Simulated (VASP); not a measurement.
# SnAs (Fm-3m) in VASP: a series of runs, part 2 of 2

VASP 6.6.1. Earlier steps stand in the parts before.

## Step 3: Single point, r2SCAN

This run uses another cell than the first one, of 19.48 Å³/atom.

The input, POSCAR:

```
SnAs
1.0
    0.0000000000      2.6907154277      2.6907154277
    2.6907154277      0.0000000000      2.6907154277
    2.6907154277      2.6907154277      0.0000000000
Sn As
1 1
Direct
    0.0000000000      0.0000000000      0.0000000000
    0.5000000000      0.5000000000      0.5000000000
```

The input, INCAR.step1:

```
SYSTEM = SnAs
ALGO     = Normal         ! electronic algorithm
EDIFF    = 1E-4           ! SCF threshold, eV
ENCUT    = 520            ! plane-wave cutoff, eV
GGA      = PE             ! functional
ISMEAR   = -1             ! smearing method
LASPH    = .True.         ! aspherical terms in the spheres
LCHARG   = .False.        ! write CHGCAR
LREAL    = .False.        ! projectors in reciprocal space
LWAVE    = .True.         ! write WAVECAR
NBANDS   = 16             ! bands
NELM     = 100            ! most SCF steps
PREC     = Accurate       ! precision mode
SIGMA    = 0.05           ! smearing width, eV
```

The input, INCAR.step2:

```
SYSTEM = SnAs
ALGO     = Normal         ! electronic algorithm
EDIFF    = 1E-6           ! SCF threshold, eV
ENCUT    = 520            ! plane-wave cutoff, eV
ISIF     = 2              ! what is computed and relaxed
ISMEAR   = -1             ! smearing method
ISTART   = 1            
LASPH    = .True.         ! aspherical terms in the spheres
LCHARG   = .False.        ! write CHGCAR
LMIXTAU  = .True.       
LREAL    = .False.        ! projectors in reciprocal space
LWAVE    = .False.        ! write WAVECAR
METAGGA  = R2SCAN         ! meta-GGA
NBANDS   = 16             ! bands
NELM     = 100            ! most SCF steps
PREC     = Accurate       ! precision mode
SIGMA    = 0.05           ! smearing width, eV
```

The input, KPOINTS:

```
k-points
0
Gamma
  11 11 11
  0 0 0
```

Potentials or basis: VASP PAW PBE potentials, release 64 (Sn_d, As).

On the command line:

```console
$ cat potpaw_PBE.64/Sn_d/POTCAR potpaw_PBE.64/As/POTCAR > POTCAR
$ cp INCAR.step1 INCAR
$ mpirun -np 1 vasp_std > vasp.out
$ cp INCAR.step2 INCAR
$ mpirun -np 1 vasp_std > vasp.out
```

OUTCAR:

```text
SYSTEM = SnAs
   EDIFF = 1E-6
   ENCUT = 520
   ISIF = 2
   ISMEAR = -1
   ISTART = 1
   LASPH = .True.
   LREAL = .False.
   METAGGA = R2SCAN
   NELM = 100
   PREC = Accurate

 ion  position               nearest neighbor table
   1  0.000  0.000  0.000-   2 2.69   2 2.69   2 2.69   2 2.69   2 2.69   2 2.69
   2  0.500  0.500  0.500-   1 2.69   1 2.69   1 2.69   1 2.69   1 2.69   1 2.69

  LATTYP: Found a face centered cubic cell.
 ALAT       =     5.3814308554

  Lattice vectors:

 A1 = (   0.0000000000,   2.6907154277,   2.6907154277)
 A2 = (   2.6907154277,   0.0000000000,   2.6907154277)
 A3 = (   2.6907154277,   2.6907154277,   0.0000000000)

Analysis of symmetry for initial positions (statically):
=====================================================================
 Subroutine PRICEL returns:
 Original cell was already a primitive cell.

 Routine SETGRP: Setting up the symmetry group for a
 face centered cubic supercell.

 Subroutine GETGRP returns: Found 48 space group operations
 (whereof 48 operations were pure point group operations)
 out of a pool of 48 trial point group operations.

The static configuration has the point symmetry O_h .

[... 159 lines left out ...]
 E-fermi :   9.7287     XC(G=0): -11.9200

 val. band max:        9.7205057202   @ k =  -0.2727   0.3636   0.0909
 cond. band min:       9.8593562110   @ k =   0.0909   0.0000   0.0000
 fundamental gap:      0.1388504908
 Fermi energy:         9.7287154338

 k-point     1 :       0.0000    0.0000    0.0000
  band No.  band energies     occupation
      1     -13.0961      2.00000
      2     -13.0961      2.00000
      3     -13.0624      2.00000
      4     -13.0624      2.00000
      5     -13.0624      2.00000
      6      -6.0467      2.00000
[... 433 lines left out ...]
      3     -13.0578      2.00000
      4     -13.0407      2.00000
      5     -13.0318      2.00000
      6      -4.7288      2.00000
[... 8 lines left out ...]
     15      18.0914      0.00000
     16      20.8274      0.00000

 [... further k-points ...]

------------------------ aborting loop because EDIFF is reached ----------------------------------------

  FORCE on cell =-STRESS in cart. coord.  units (eV):
  Direction    XX          YY          ZZ          XY          YZ          ZX
  --------------------------------------------------------------------------------------
  -------------------------------------------------------------------------------------
  Total        5.5863881      5.5863881      5.5863881      0.0000000      0.0000000     -0.0000000
  in kB      229.7250668    229.7250668    229.7250668      0.0000000      0.0000000     -0.0000000
  external PRESSURE =     229.7250668 kB  Pullay stress =       0.0000000 kB

 VOLUME and BASIS-vectors are now :
 -----------------------------------------------------------------------------
  energy-cutoff  :      520.00
  volume of cell :       38.96
      direct lattice vectors                 reciprocal lattice vectors
     0.000000000  2.690715428  2.690715428    -0.185824184  0.185824184  0.185824184
     2.690715428  0.000000000  2.690715428     0.185824184 -0.185824184  0.185824184
     2.690715428  2.690715428  0.000000000     0.185824184  0.185824184 -0.185824184

 POSITION                                       TOTAL-FORCE (eV/Angst)
 -----------------------------------------------------------------------------------
      0.00000      0.00000      0.00000         0.000000      0.000000      0.000000
      2.69072      2.69072      2.69072        -0.000000     -0.000000     -0.000000
 -----------------------------------------------------------------------------------
    total drift:                               -0.000000      0.000000      0.000000

  FREE ENERGIE OF THE ION-ELECTRON SYSTEM (eV)
  ---------------------------------------------------
  free  energy   TOTEN  =       -39.0456024334 eV

  energy  without entropy=      -39.0415677716  energy(sigma->0) =      -39.04358510
```

It took 57 s on 1 thread of Intel Xeon 6975P-C (Granite Rapids), shared host; peak memory 0.19 GiB.

Results:

```
Free energy            : -39.0456 eV
Pressure               : 23.0 GPa
Band gap on the k mesh : zero (an odd number of electrons rules out a gap without spin polarisation)
```

Caveat: the cell stands under pressure; the PAW data sets were made with another functional, which shifts forces and pressure a little; spin-orbit coupling is left out, which moves the levels of the heavy elements; an odd number of electrons without spin polarisation forces a metal; a magnetic or distorted state may lie lower.

The gap in the log of VASP goes by the Fermi energy; the results here count the filled bands.